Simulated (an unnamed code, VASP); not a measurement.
# AgBr: VASP beside the unnamed code

One calculation is typed for both programs; each brings its own data sets. How far apart do they land? The cell is taken from a series of runs on this material, whose earlier steps may have relaxed, scaled, displaced or heated it; both programs get it as it stands.

Main program and level: unnamed code; plane waves, with VASP 6.6.1 beside it; PBE.

## 1. The structure

The structure is cubic, space group Fm-3m (No. 225). The conventional cell has a = 5.740 Å, b = 5.740 Å, c = 5.740 Å, α = 90.00°, β = 90.00°, γ = 90.00°. Nearest to Ag lie 6 Br at 2.87 Å. Nearest to Br lie 6 Ag at 2.87 Å. Farther neighbours and most contacts between anions are not listed.

## 2. VASP: relaxation of cell and atoms, PBE

The relaxed volume is the usual yardstick between codes: in a stiff, nearly cubic crystal its relative difference is about their pressure difference at one cell divided by the bulk modulus.

Lines of VASP's logs that name or quote its potential files are left out.

The input, INCAR:

```
ALGO = Normal
EDIFF = 1E-7
EDIFFG = -0.005
ENCUT = 600
GGA = PE
IBRION = 2
ISIF = 3
ISMEAR = 0
LASPH = T
LCHARG = F
LREAL = F
LWAVE = F
NELM = 60
NSW = 100
PREC = Accurate
SIGMA = 0.02
```

The input, POSCAR:

```
AgBr
1.0
    0.0000000000      2.8701500000      2.8701500000
    2.8701500000      0.0000000000      2.8701500000
    2.8701500000      2.8701500000      0.0000000000
Ag Br
1 1
Direct
    0.0000000000      0.0000000000      0.0000000000
    0.5000000000      0.5000000000      0.5000000000
```

The input, KPOINTS:

```
k-points
0
Gamma
  8 8 8
```

Potentials, in the order of the species: Ag and Br (PBE family, release 64).

On the command line:

```console
$ mpirun -np 1 vasp_std > vasp.out
```

Numbers of over 12 decimals in the logs are rounded to 6 here.

The log of the run:

```text
[banner, memory and clock lines left out]
POSCAR found type information on POSCAR AgBr
 POSCAR found :  2 types and       2 ions
 LDA part: xc-table for (Slater+PW92), standard interpolation
 POSCAR, INCAR and KPOINTS ok, starting setup
 FFT: planning ... GRIDC
 FFT: planning ... GRID_SOFT
 FFT: planning ... GRID
 WAVECAR not read
 entering main loop
N       E                     dE             d eps       ncg     rms          rms(c)
DAV:   1     0.106404891454E+03    0.10640E+03   -0.92995E+03   762   0.138E+03
DAV:   2    -0.771764015851E+00   -0.10718E+03   -0.10152E+03   894   0.259E+02
DAV:   3    -0.507168522718E+01   -0.42999E+01   -0.42854E+01   879   0.544E+01
DAV:   4    -0.509953012954E+01   -0.27845E-01   -0.27843E-01   819   0.491E+00
DAV:   5    -0.509978390409E+01   -0.25377E-03   -0.25377E-03   879   0.464E-01    0.600E+00
DAV:   6    -0.498661300400E+01    0.11317E+00   -0.24256E-01   779   0.739E+00    0.392E+00
DAV:   7    -0.498292869611E+01    0.36843E-02   -0.72253E-02   759   0.210E+00    0.156E+00
DAV:   8    -0.498289097268E+01    0.37723E-04   -0.44737E-03   794   0.845E-01    0.274E-01
DAV:   9    -0.498291588931E+01   -0.24917E-04   -0.69931E-04   819   0.332E-01    0.330E-02
DAV:  10    -0.498293686615E+01   -0.20977E-04   -0.44165E-05   774   0.102E-01    0.184E-02
DAV:  11    -0.498294419698E+01   -0.73308E-05   -0.15054E-05   779   0.370E-02    0.758E-03
DAV:  12    -0.498294364787E+01    0.54911E-06   -0.11538E-06   870   0.140E-02    0.290E-03
DAV:  13    -0.498294363456E+01    0.13310E-07   -0.52494E-07   794   0.551E-03
   1 F= -.49829436E+01 E0= -.49829436E+01  d E =-.498294E+01
       N       E                     dE             d eps       ncg     rms          rms(c)
DAV:   1    -0.539324238188E+01   -0.41030E+00   -0.75023E+00   754   0.314E+01    0.437E+00
DAV:   2    -0.503147714748E+01    0.36177E+00   -0.94818E-01   754   0.137E+01    0.149E+00
DAV:   3    -0.500208165527E+01    0.29395E-01   -0.93212E-02   764   0.285E+00    0.112E+00
DAV:   4    -0.499952773288E+01    0.25539E-02   -0.60010E-03   789   0.957E-01    0.276E-01
DAV:   5    -0.499932831893E+01    0.19941E-03   -0.20932E-03   819   0.669E-01    0.105E-01
DAV:   6    -0.499929312500E+01    0.35194E-04   -0.32103E-04   789   0.178E-01    0.156E-02
DAV:   7    -0.499929254884E+01    0.57617E-06   -0.80741E-06   860   0.454E-02    0.104E-02
DAV:   8    -0.499929359956E+01   -0.10507E-05   -0.22250E-06   794   0.169E-02    0.304E-03
DAV:   9    -0.499929357317E+01    0.26391E-07   -0.12678E-07   602   0.539E-03
   2 F= -.49992936E+01 E0= -.49992936E+01  d E =-.163499E-01
       N       E                     dE             d eps       ncg     rms          rms(c)
DAV:   1    -0.500061882810E+01   -0.13252E-02   -0.23896E-02   754   0.176E+00    0.239E-01
DAV:   2    -0.499943683692E+01    0.11820E-02   -0.34290E-03   754   0.789E-01    0.754E-02
DAV:   3    -0.499934956258E+01    0.87274E-04   -0.26760E-04   764   0.136E-01    0.538E-02
DAV:   4    -0.499933828112E+01    0.11281E-04   -0.17752E-05   799   0.479E-02    0.141E-02
DAV:   5    -0.499933675725E+01    0.15239E-05   -0.75102E-06   819   0.434E-02    0.556E-03
DAV:   6    -0.499933629004E+01    0.46721E-06   -0.16502E-06   769   0.182E-02    0.947E-04
DAV:   7    -0.499933636245E+01   -0.72413E-07   -0.76801E-08   382   0.395E-03
   3 F= -.49993364E+01 E0= -.49993364E+01  d E =-.163927E-01
[... lines that VASP prints between these steps are left out, but for these:]
 reached required accuracy - stopping structural energy minimisation
```

Parts of OUTCAR (step 2):

```text
 ion  position               nearest neighbor table
   1  0.000  0.000  0.000-   2 2.87   2 2.87   2 2.87   2 2.87   2 2.87   2 2.87
   2  0.500  0.500  0.500-   1 2.87   1 2.87   1 2.87   1 2.87   1 2.87   1 2.87

----------------------------------------------------------------------------------------

  volume of cell :      47.2872

  direct lattice vectors                    reciprocal lattice vectors
     0.000000000  2.870150000  2.870150000    -0.174206923  0.174206923  0.174206923
     2.870150000  0.000000000  2.870150000     0.174206923 -0.174206923  0.174206923
     2.870150000  2.870150000  0.000000000     0.174206923  0.174206923 -0.174206923

 Following reciprocal coordinates:
            Coordinates               Weight
  0.000000  0.000000  0.000000      1.000000
  0.125000  0.000000  0.000000      8.000000
  0.250000  0.000000  0.000000      8.000000
  0.375000  0.000000  0.000000      8.000000
  0.500000  0.000000  0.000000      4.000000
  0.125000  0.125000  0.000000      6.000000
  0.250000  0.125000  0.000000     24.000000
  0.375000  0.125000  0.000000     24.000000
  0.500000  0.125000  0.000000     24.000000
 -0.375000  0.125000  0.000000     24.000000
 -0.250000  0.125000  0.000000     24.000000
 -0.125000  0.125000  0.000000     12.000000
  0.250000  0.250000  0.000000      6.000000
  0.375000  0.250000  0.000000     24.000000
  0.500000  0.250000  0.000000     24.000000
 -0.375000  0.250000  0.000000     24.000000
 -0.250000  0.250000  0.000000     12.000000
  0.375000  0.375000  0.000000      6.000000
  0.500000  0.375000  0.000000     24.000000
 -0.375000  0.375000  0.000000     12.000000
  0.500000  0.500000  0.000000      3.000000
  0.375000  0.250000  0.125000     24.000000
  0.500000  0.250000  0.125000     48.000000
 -0.375000  0.250000  0.125000     24.000000
 [... further k-points ...]
   k-points           NKPTS =     29   k-points in BZ     NKDIM =     29   number of bands    NBANDS=     13
   number of dos      NEDOS =    301   number of ions     NIONS =      2
[...]
2      -1.6206      2.00000
      3      -0.8150      2.00000
      4      -0.6975      2.00000
      5       0.6578      2.00000
      6       0.6787      2.00000
      7       0.9865      2.00000
      8       2.2810      2.00000
      9       2.9707      2.00000
     10       7.4134      0.00000
     11       8.4474      0.00000
     12      10.1919      0.00000
     13      10.6221      0.00000

 k-point    11 :      -0.2500    0.1250    0.0000
  band No.  band energies     occupation
      1     -11.4880      2.00000
      2      -1.1925      2.00000
      3      -0.6651      2.00000
      4      -0.3106      2.00000
      5       0.5655      2.00000
      6       0.6273      2.00000
      7       0.9712      2.00000
      8       1.7851      2.00000
      9       2.8283      2.00000
     10       6.6812      0.00000
     11       9.4246      0.00000
     12      10.6666      0.00000
     13      10.7068      0.00000

 k-point    12 :      -0.1250    0.1250    0.0000
  band No.  band energies     occupation
      1     -11.6188      2.00000
      2      -0.5447      2.00000
      3      -0.3464      2.00000
      4       0.1040      2.00000
      5       0.4846      2.00000
      6       0.5423      2.00000
      7       1.0569      2.00000
      8       1.3700      2.00000
      9       2.3277      2.00000
     10       5.4613      0.00000
     11      10.9658      0.00000
     12      11.1028      0.00000
     13      11.8123      0.00000

 k-point    13 :       0.2500    0.2500    0.0000
  band No.  band energies     occupation
      1     -11.5246      2.00000
      2      -1.1034      2.00000
      3       0.2085      2.00000
      4       0.2085      2.00000
      5       0.3045      2.00000
      6       0.4937      2.00000
      7       1.2974      2.00000
      8       1.2974      2.00000
      9       1.4800      2.00000
     10       6.2074      0.00000
     11       9.7055      0.00000
     12      10.9222      0.00000
     13      12.4556      0.00000

 [... further k-points ...]

------------------------ aborting loop because EDIFF is reached ----------------------------------------

  FORCE on cell =-STRESS in cart. coord.  units (eV):
  Direction    XX          YY          ZZ          XY          YZ          ZX
  --------------------------------------------------------------------------------------
  augment    86.24938    86.24938    86.24938     0.00001     0.00001     0.00001
  -------------------------------------------------------------------------------------
  Total        0.0002370      0.0002370      0.0002370      0.0000000      0.0000000      0.0000000
  in kB        0.0076342      0.0076342      0.0076342      0.0000000      0.0000000      0.0000000
  external PRESSURE =       0.0076342 kB  Pullay stress =       0.0000000 kB

 VOLUME and BASIS-vectors are now :
 -----------------------------------------------------------------------------
  energy-cutoff  :      600.00
  volume of cell :       49.74
      direct lattice vectors                 reciprocal lattice vectors
     0.000000000  2.918938973  2.918938973    -0.171295119  0.171295119  0.171295119
     2.918938973 -0.000000000  2.918938973     0.171295119 -0.171295119  0.171295119
     2.918938973  2.918938973  0.000000000     0.171295119  0.171295119 -0.171295119

 POSITION                                       TOTAL-FORCE (eV/Angst)
 -----------------------------------------------------------------------------------
      0.00000      0.00000      0.00000        -0.000000      0.000000     -0.000000
      2.91894      2.91894      2.91894         0.000000      0.000000      0.000000
 -----------------------------------------------------------------------------------
    total drift:                                0.000000     -0.000000     -0.000000

  FREE ENERGIE OF THE ION-ELECTRON SYSTEM (eV)
  ---------------------------------------------------
  free  energy   TOTEN  =        -4.9993363625 eV

  energy  without entropy=       -4.9993363625  energy(sigma->0) =       -4.99933636

 reached required accuracy - stopping structural energy minimisation

[... 11 further parts left out ...]
```

## 3. The unnamed code: relaxation of cell and atoms, PBE

The unnamed code runs on its default PAW (the set named soft_2) files.

The same cell, functional, mesh and smearing now go to the unnamed code, which takes its cutoff from its data sets.

The input, input.yaml:

```yaml
crystal:
  lattice:
    - [0.0, 2.87015, 2.87015]
    - [2.87015, 0.0, 2.87015]
    - [2.87015, 2.87015, 0.0]
  atoms:
    - { symbol: Ag, position: [0.0, 0.0, 0.0] }
    - { symbol: Br, position: [0.5, 0.5, 0.5] }
kpoints:
  mp_grid: { grid: [8, 8, 8] }
hamiltonian:
  xc: pbe
scf:
  occupations: { method: gaussian, width: 0.02 }
output:
  forces: true
  stress: true
  eigenvalues: true
relax:
  adjacent_minimum: "off"
  f_tol: 0.005
  max_steps: 80
  cell: { stress_tol: 0.05 }
```

On the command line:

```console
$ dft run input.yaml --threads 4 --pin off --max-ram 16384MiB --backend cpu --events-out ev --progress --plain --runs-dir out
```

The log of the run:

```text
Engine: dft, x86_64-unknown-linux-gnu
Pseudopotentials: kind: paw
Pseudopotential: Ag, paw, valence charge 19, recommended cutoff 420 eV (normal), Ag.paw
Pseudopotential: Br, paw, valence charge 7, recommended cutoff 420 eV (normal), Br.paw
Functional definition: PBE
  parameter kappa = 0.804
  parameter beta = 0.066725
  exchange = pbe_x(kappa = kappa, mu = beta*pi^2/3)
  correlation = pbe_c(beta = beta)
Crystal: 2 atoms, lattice volume = 47.287 Å³
Basis set: ecut = 420 eV, 941 PW (Γ), exchange–correlation on 60×60×60 points (8 copies of the dense FFT grid, shifted against one another)
Bands: 17, of which v1, the nominal top of the filled ones, is band 13 counted from 1 (12 counted from 0)
Symmetry: 48 space group operations
Space group: Fm-3m (ITA 225), of the structure as read, at distance tolerance 3.6e-5 Å
k-points: 29 of 512
Non-local potential: Ag, projectors of the file, l = 0: 3, l = 1: 2, l = 2: 2, l = 3: 1
Non-local potential: Br, projectors of the file, l = 0: 2, l = 1: 2, l = 2: 2
PAW form: soft (Blöchl's): semilocal exchange-correlation on the pseudo side does not see the compensation charge
PAW one-centre angular grid: Ag, 590 points (default); XC on 64 Gauss nodes
PAW one-centre angular grid: Br, 110 points (default); XC on 64 Gauss nodes
Initial density: superposition of atomic densities (neutral atoms: chi_scale 0, normalization atom), corrected by the library's trained network
Initial wavefunctions: pseudopotential atomic-orbital guess
Functional: x = pbe(κ = 0.804, μ = 0.219515), c = pbe(β = 0.066725)
SCF iter   1: F=—  HF=-10374.347210 eV  |F-HF|=—  |Δ(HF+E_count)|=         —  Δρ=3.83e-4  dr2=4.06e-5  ethr=1.77e-3  ⟨swp⟩=5.1  Hψ=2450  notcnv=0
preconditioner: auto → none  [insulator: Δε(μ)=0.669 eV  Ē_g=10.605 eV  σ=0.020 eV  W_gap=1.00  n_scr=14 (ndim 8)  ℏωp=22.9 eV  f_vac=0.022  D(μ)=0.00/eV (n_scr^D=0)  ε∞_Penn≈5.7]
SCF iter   2: F=—  HF=-10374.348834 eV  |F-HF|=—  |Δ(HF+E_count)|=   1.62e-3  Δρ=2.33e-4  dr2=1.25e-5  ethr=1.56e-7  ⟨swp⟩=4.2  Hψ=1621  notcnv=0
SCF iter   3: F=—  HF=-10374.348862 eV  |F-HF|=—  |Δ(HF+E_count)|=   2.74e-5  Δρ=1.54e-4  dr2=9.39e-6  ethr=4.82e-8  ⟨swp⟩=2.0  Hψ=870  notcnv=0
SCF iter   4: F=—  HF=-10374.348861 eV  |F-HF|=—  |Δ(HF+E_count)|=   9.87e-7  Δρ=3.88e-5  dr2=2.76e-7  ethr=3.61e-8  ⟨swp⟩=2.3  Hψ=750  notcnv=0
iter 5 did not close the SCF: its close was put off for the readings that it lacked (scf_convergence_deferred on its scf_iter line)
SCF iter   5: F=-10374.348862 eV  HF=-10374.348862 eV  |F-HF|=1.09e-8  |Δ(HF+E_count)|=   1.24e-6  Δρ=1.50e-5  dr2=9.28e-8  ethr=1.06e-9  ⟨swp⟩=2.0  Hψ=846  notcnv=0
SCF iter   6: F=-10374.348862 eV  HF=-10374.348862 eV  |F-HF|=1.22e-9  |Δ(HF+E_count)|=   2.44e-8  Δρ=2.93e-6  dr2=3.29e-9  ethr=3.57e-10  ⟨swp⟩=2.3  Hψ=1751  notcnv=0
SCF 1 converged in 6 iterations: F = -10374.348862 eV  dr2 = 3.29e-9
  greatest PAW one-centre occupation: 1.000 electrons in one spin orbital (limit 2), on the Ag atom at site 0 (counted from 0), in its partial waves of l = 0
relax step   1: F+E_penalty+E_count = -10374.34886198 eV  Δ(F+E_penalty+E_count) = +0.000e0 eV  max|allowed force component| = 4.549e-29 eV/Å  Δτ_max = 0.0000 Å  P = +2.324 GPa  Ω = 47.287 Å³  (6 SCF iters, dr2 threshold 1.00e-7 eV, accepted)
[...]
relax step   2: F+E_penalty+E_count = -10374.36519751 eV  Δ(F+E_penalty+E_count) = -1.634e-2 eV  max|allowed force component| = 5.982e-30 eV/Å  Δτ_max = 0.0000 Å  P = -0.326 GPa  Ω = 50.265 Å³  energy of the carried Pulay correction = -6.667e-4 eV  (6 SCF iters, dr2 threshold 2.00e-7 eV, accepted)
[...]
relax step   3: F+E_penalty+E_count = -10374.36571942 eV  Δ(F+E_penalty+E_count) = -5.219e-4 eV  max|allowed force component| = 1.998e-29 eV/Å  Δτ_max = 0.0000 Å  P = -0.037 GPa  Ω = 49.879 Å³  energy of the carried Pulay correction = -5.841e-4 eV  (4 SCF iters, dr2 threshold 2.00e-7 eV, accepted)
[...]
relax step   4: F+E_penalty+E_count = -10374.36623198 eV  Δ(F+E_penalty+E_count) = -5.126e-4 eV  max|allowed force component| = 2.892e-29 eV/Å  Δτ_max = 0.0000 Å  P = -0.047 GPa  Ω = 49.879 Å³  stress off target by 4.73e-2 GPa  SCF on the basis re-selected at this cell (its energy is not comparable with the rows above)  (6 SCF iters)
basis re-selected at this cell: Δ(F+E_penalty+E_count) = -5.126e-4 eV, ΔP = -0.010 GPa vs the last step (what re-selecting the basis moved, of the pressure what is left beyond the Pulay correction that the steps carried, after the strain that the cell walked since its last selection, with what the two solves' SCF thresholds leave and, on support functions, any second-order correction that the steps lacked; it is no m [...]
SCF converged after 6 iterations
Free energy (F): -10374.366232 eV
Harris-Foulkes:  -10374.366232 eV  (|F-HF|=0.00e0)
Internal energy: -10374.366232 eV  (E = F + TS)
E sigma→0 (E₀):  -10374.366232 eV
Fermi energy:    7.677501 eV
--- Per-component energies (eV) ---
  E_band       = -378.927757
  E_kinetic    = 660.766668
  E_local      = -3403.182181  (includes V_loc(G=0)·N_el)
  E_nonlocal   = 153.924101
  E_hartree    = 1486.630425
  E_xc         = -446.997340
  E_vxc        = -335.301091  (∫ρ·V_xc dr)
  E_paw        = -6152.168619  (= ΣΔE_a)
  E_vpaw       = -428.396462  (= ΣTr[D̂ρ^β])
  E_aug_tail   = 0.000310  (compensation charges beyond the density's cutoff)
  E_ewald      = -2673.339596
  E_smearing   = -0.000000  (= −TS)
  E_closure    = -0.000000  (closes the sum)
  Σ components = -10374.366232   (vs F -10374.366232, Δ=0.00e0)
--- Forces (eV/Å), atoms counted from 1 ---
  atom   1  Ag    -0.00000000     0.00000000    -0.00000000
  atom   2  Br     0.00000000    -0.00000000     0.00000000
  max |Σ_I F_I| component: 5.15e-29 eV/Å
--- Stress (GPa, compression-positive) ---
       -0.047254       0.000000       0.000000
       -0.000000      -0.047254      -0.000000
        0.000000       0.000000      -0.047254
  P = ⅓ Tr σ = -0.0473 GPa (-0.473 kbar)
--- Band table (eV; the first three rows and the last of 29) ---
  k-point 0: bands = [... 9 lower, 4.7510, 5.5870, 5.5870, 5.5870, 8.0213, 17.2698, 17.2698, 17.2698]
  k-point 1: bands = [... 9 lower, 4.7885, 5.2381, 6.0075, 6.0075, 8.8302, 15.9486, 16.8708, 16.8708]
  k-point 2: bands = [... 9 lower, 4.8814, 5.1932, 6.6393, 6.6393, 10.1550, 14.4899, 15.5840, 15.5840]
  k-point 28: bands = [... 9 lower, 5.1099, 5.2164, 5.2164, 5.9454, 11.0454, 14.4655, 14.9981, 14.9981]
--- Relaxed structure (3 steps of the walk, 3 accepted, 1 SCFs on fresh bases) ---
  F+E_penalty+E_count = -10374.36623198 eV   max|allowed force component| = 2.892e-29 eV/Å   (the final SCF, on the basis selected at the relaxed cell)
  cell:  # Å, volume = 49.8792 Å³
    - [0, 2.921661, 2.921661]
    - [2.921661, 0, 2.921661]
    - [2.921661, 2.921661, 0]
  atoms:
    - { symbol: Ag, position: [0, 0, 0] }
    - { symbol: Br, position: [0.500000, 0.500000, 0.500000] }
```

The job ended after 1.9 s (4 threads of Intel Xeon Platinum 8488C (Sapphire Rapids), shared host; peak memory 0.4 GiB).

In the SCF lines HF is the Harris–Foulkes energy and dr2 the Hartree energy of the density residual, in eV; the loop may stop once dr2 is under the threshold and the program's other checks hold. Hψ counts applications of the Hamiltonian.

## 4. Side by side

Known differences besides the potentials themselves: the data sets hold 26 valence electrons in the unnamed code (on its default PAW (the set named soft_2) files) and 18 in VASP; the cutoff is 420 eV in the unnamed code and 600 eV in VASP; the unnamed code adds a Pulay correction to the stress that steers its cell, VASP none. Total energies have different zeros and are not compared.

Compared:

```csv
quantity,unnamed code,VASP,difference
volume (Å³),49.88,49.74,+0.28 %
"edge a after relaxation, in the typed setting (Å)",4.132,4.128,+0.09 %
```

## 5. What came out

- difference in volume (relaxation of cell and atoms, PBE): 0.28 %

In words: The difference in volume is 0.28 % (relaxation of cell and atoms, PBE), within the 1.2 % picked in this series as the mark of a large difference, as far as the stopping tolerances let one tell. The data sets hold unlike numbers of valence electrons (26 in the unnamed code and 18 in VASP), so part of the differences may come from the potentials. How closely two codes agree says nothing of how well the functional describes the real material.

[Lines on the potential files, build, host, timing and source positions are cut from VASP's logs without a mark.]

[Logs are printed without paths, hosts, clocks, repeated set-up lines and the standing remarks that a program may print on its own settings, such as how far it seeks lower states.]

[Hosts, paths, dates, database ids (printed as entryN), source tags and the programs' standing remarks are cut or masked in the printed files.]

[VASP runs that did not converge can be left out without a line of their own.]
